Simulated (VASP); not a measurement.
# ZrBr in VASP: settings compared, part 3 of 3

VASP 6.6.1.

**5. Work function, RPBE**

Input file INCAR:

```
SYSTEM = ZrBr
PREC = Accurate ; ENCUT = 520
EDIFF = 1E-6 ; ISMEAR = -1
SIGMA = 0.05 ; LREAL = .FALSE.
LASPH = .TRUE. ; NELM = 100
ALGO = Normal ; ISIF = 2
LWAVE = .FALSE. ; LCHARG = .TRUE.
LDIPOL = .TRUE. ; IDIPOL = 3
DIPOL = 0.5 0.5 0.500 ; GGA = RP
LELF = .TRUE. ; LVHAR = .TRUE.
LVACPOTAV = .TRUE.
```

Input file KPOINTS:

```
Automatic mesh
0
G
  7 7 1
  0 0 0
```

Input file POSCAR:

```
ZrBr
1.0
    3.5312090018      0.0000000000      0.0000000000
    1.7534724933      3.0650891063      0.0000000000
    0.0000000000      0.0000000000     30.7671903649
Br Zr
4 4
Direct
    0.6649616105      0.6649616105      0.2437661649
    0.6623509904      0.6623509904      0.4420692893
    0.1073991441      0.1073991441      0.5579307107
    0.1047885241      0.1047885241      0.7562338351
    0.3308623475      0.3308623475      0.3050050943
    0.9964502534      0.9964502534      0.3808303599
    0.7732998811      0.7732998811      0.6191696401
    0.4388877871      0.4388877871      0.6949949057
```

Potentials or basis: VASP PAW PBE potentials, release 64 (Br, Zr_sv).

Launch:

```sh
cat potpaw_PBE.64/Br/POTCAR potpaw_PBE.64/Zr_sv/POTCAR > POTCAR
mpirun -np 1 vasp_std > vasp.out
```

OUTCAR:

```text
SYSTEM = ZrBr
   PREC = Accurate
   ENCUT = 520
   EDIFF = 1E-6
   ISMEAR = -1
   LREAL = .FALSE.
   LASPH = .TRUE.
   NELM = 100
   ISIF = 2
   GGA = RP

 ion  position               nearest neighbor table
   1  0.665  0.665  0.244-   5 2.78   5 2.78   5 2.78
   2  0.662  0.662  0.442-   6 2.78   6 2.78   6 2.78
   3  0.107  0.107  0.558-   7 2.78   7 2.78   7 2.78
   4  0.105  0.105  0.756-   8 2.78   8 2.78   8 2.78
   5  0.331  0.331  0.305-   1 2.78   1 2.78   1 2.78   6 3.10   6 3.10   6 3.10
   6  0.996  0.996  0.381-   2 2.78   2 2.78   2 2.78   5 3.10   5 3.10   5 3.10
   7  0.773  0.773  0.619-   3 2.78   3 2.78   3 2.78   8 3.10   8 3.10   8 3.10
   8  0.439  0.439  0.695-   4 2.78   4 2.78   4 2.78   7 3.10   7 3.10   7 3.10

  LATTYP: Found a base centered orthorhombic cell.
 ALAT       =     3.5433202400
 B/A-ratio  =     1.7241526467
 C/A-ratio  =     8.6831526029

  Lattice vectors:

 A1 = (  -1.7534724933,  -3.0650891063,   0.0000000000)
 A2 = (   3.5312090018,   0.0000000000,   0.0000000000)
 A3 = (   0.0000000000,   0.0000000000,  30.7671903649)

Analysis of symmetry for initial positions (statically):
=====================================================================
 Subroutine PRICEL returns:
 Original cell was already a primitive cell.

 Routine SETGRP: Setting up the symmetry group for a
 base centered orthorhombic supercell.

 Subroutine GETGRP returns: Found  4 space group operations
 (whereof  2 operations were pure point group operations)
 out of a pool of  8 trial point group operations.

The static configuration has the point symmetry C_1h.
 The point group associated with its full space group is C_2h.

Analysis of symmetry for dynamics (positions and initial velocities):
=====================================================================
 Subroutine PRICEL returns:
 Original cell was already a primitive cell.

 Routine SETGRP: Setting up the symmetry group for a
 base centered orthorhombic supercell.

[... 135 lines left out ...]
   AEXX    =    0.0000 exact exchange contribution
   IVDW    =     0    specifies the selected vdW correction
   LEPSILON=     F    determine dielectric tensor
   LRPA    =     F    only Hartree local field effects (RPA)
 non-spin polarized calculation
  energy-cutoff  :      520.00
  volume of cell :      333.01
 maximum number of plane-waves:      9083
 NGX is ok and might be reduce to    28
   NGX = 13   NGY = 13   NGZ =115

 number of electron      76.0000003 magnetization

 dipolmoment           0.000000      0.000000      0.000001 electrons x Angstroem

 Free energy of the ion-electron system (eV)
  ---------------------------------------------------
  ext. energy  EPLUGINS =         0.00000000
  ---------------------------------------------------
  free energy    TOTEN  =       -45.91277507 eV

  energy without entropy =      -45.89873659  energy(sigma->0) =      -45.90575583

 E-fermi :   2.7668     XC(G=0):  -6.2507

 val. band max:        2.3885133565   @ k =   0.1429   0.1429   0.0000
 cond. band min:       2.8257225267   @ k =   0.0000   0.0000   0.0000
 fundamental gap:      0.4372091702
 Fermi energy:         2.7667643708

 k-point     1 :       0.0000    0.0000    0.0000
  band No.  band energies     occupation
      1     -46.9903      2.00000
      2     -46.9903      2.00000
      3     -46.8947      2.00000
      4     -46.8947      2.00000
      5     -25.3012      2.00000
      6     -25.3012      2.00000
[... 757 lines left out ...]
     44       5.0777      0.00000
     45       5.1334      0.00000

------------------------ aborting loop because EDIFF is reached ----------------------------------------

  FORCE on cell =-STRESS in cart. coord.  units (eV):
  Direction    XX          YY          ZZ          XY          YZ          ZX
  --------------------------------------------------------------------------------------
  -------------------------------------------------------------------------------------
  Total        2.8079839      2.7287790      3.5352193      0.0692256      0.0096066      0.0165631
  in kB       13.5098595     13.1287862     17.0087567      0.3330602      0.0462193      0.0796891
  external PRESSURE =      14.5491341 kB  Pullay stress =       0.0000000 kB

 VOLUME and BASIS-vectors are now :
 -----------------------------------------------------------------------------
  energy-cutoff  :      520.00
  volume of cell :      333.01
      direct lattice vectors                 reciprocal lattice vectors
     3.531209002  0.000000000  0.000000000     0.283189129 -0.162006496  0.000000000
     1.753472493  3.065089106  0.000000000     0.000000000  0.326254789  0.000000000
     0.000000000  0.000000000 30.767190365     0.000000000  0.000000000  0.032502155

 POSITION                                       TOTAL-FORCE (eV/Angst)
 -----------------------------------------------------------------------------------
      3.51411      2.03817      7.50000        -0.003301     -0.001915     -0.246931
      3.50031      2.03016     13.60123         0.006843      0.003969      0.113076
      0.56757      0.32919     17.16596        -0.006843     -0.003969     -0.113076
      0.55377      0.32119     23.26719         0.003301      0.001915      0.246931
      1.74850      1.01412      9.38415         0.000427      0.000248     -0.002201
      5.26592      3.05421     11.71708         0.000624      0.000362     -0.009673
      4.08664      2.37023     19.05011        -0.000624     -0.000362      0.009673
      2.31938      1.34523     21.38304        -0.000427     -0.000248      0.002201
 -----------------------------------------------------------------------------------
    total drift:                                0.000009      0.000005      0.000039

  FREE ENERGIE OF THE ION-ELECTRON SYSTEM (eV)
  ---------------------------------------------------
  free  energy   TOTEN  =       -45.9127750730 eV

  energy  without entropy=      -45.8987365869  energy(sigma->0) =      -45.90575583

 vacuum level on the upper side and lower side of the slab         6.186         6.186
```

stdout:

```text
POSCAR found type information on POSCAR BrZr
 POSCAR found :  2 types and       8 ions
 scaLAPACK will be used
 -----------------------------------------------------------------------------
[... 23 lines left out ...]
|     Did not find any points to average over, which means that no vacuum     |
|     field-free region was found. Please increase the size of  your cell     |
|     in the dimension of the dipole correction to obtain accurate            |
|     workfunction values.                                                    |
|                                                                             |
 -----------------------------------------------------------------------------
```

Wall time 5.2 min (1 thread of Intel Xeon Platinum 8488C (Sapphire Rapids), shared host); peak memory 0.57 GiB.

Results:

```yaml
Free_energy: -45.9128 eV
Largest_force: 0.247 eV/Å
Band_gap_on_the_k_mesh: none (metal or under the smearing width)
Work_function_of_the_upper_face: 3.42 eV
Work_function_of_the_lower_face: 3.42 eV
```

Forces in eV/Å, atoms in the order of the input:
```
Br  -0.003 -0.002 -0.247
Br   0.007  0.004  0.113
Br  -0.007 -0.004 -0.113
Br   0.003  0.002  0.247
Zr   0.000  0.000 -0.002
Zr   0.001  0.000 -0.010
Zr  -0.001  0.000  0.010
Zr   0.000  0.000  0.002
```

Levels at points of the mesh, in eV from the Fermi level:
| k point | band 36 | band 37 | band 38 | band 39 | band 40 | band 41 |
| --- | --- | --- | --- | --- | --- | --- |
| (0.00, 0.00, 0.00) | -1.72 | 0.06 | 0.06 | 0.11 | 0.11 | 0.63 |

Caveat: the PAW data sets were made with another functional, which shifts forces and pressure a little.

**6. The runs side by side**

```tsv
level	potentials or basis	gap on the mesh (eV)	largest force (eV/Å)	work function (eV)
LDA	VASP PAW LDA potentials, release 64 (Br, Zr_sv)	none	0.48	3.85
PBE	VASP PAW PBE potentials, release 64 (Br, Zr_sv)	none	0.06	3.53
PBEsol	VASP PAW PBE potentials, release 64 (Br, Zr_sv)	none	0.27	3.60
RPBE	VASP PAW PBE potentials, release 64 (Br, Zr_sv)	none	0.25	3.42
```

Alike in all rows: task work function; no spin polarisation; cell as given; k mesh 7 × 7 × 1; cutoff (eV) 520; smearing fermi-dirac 0.05 eV.

Caveats: the PAW data sets were made with another functional, which shifts forces and pressure a little (some runs).

Total energies depend on the potentials used, so only differences within one code and one set of settings carry meaning.
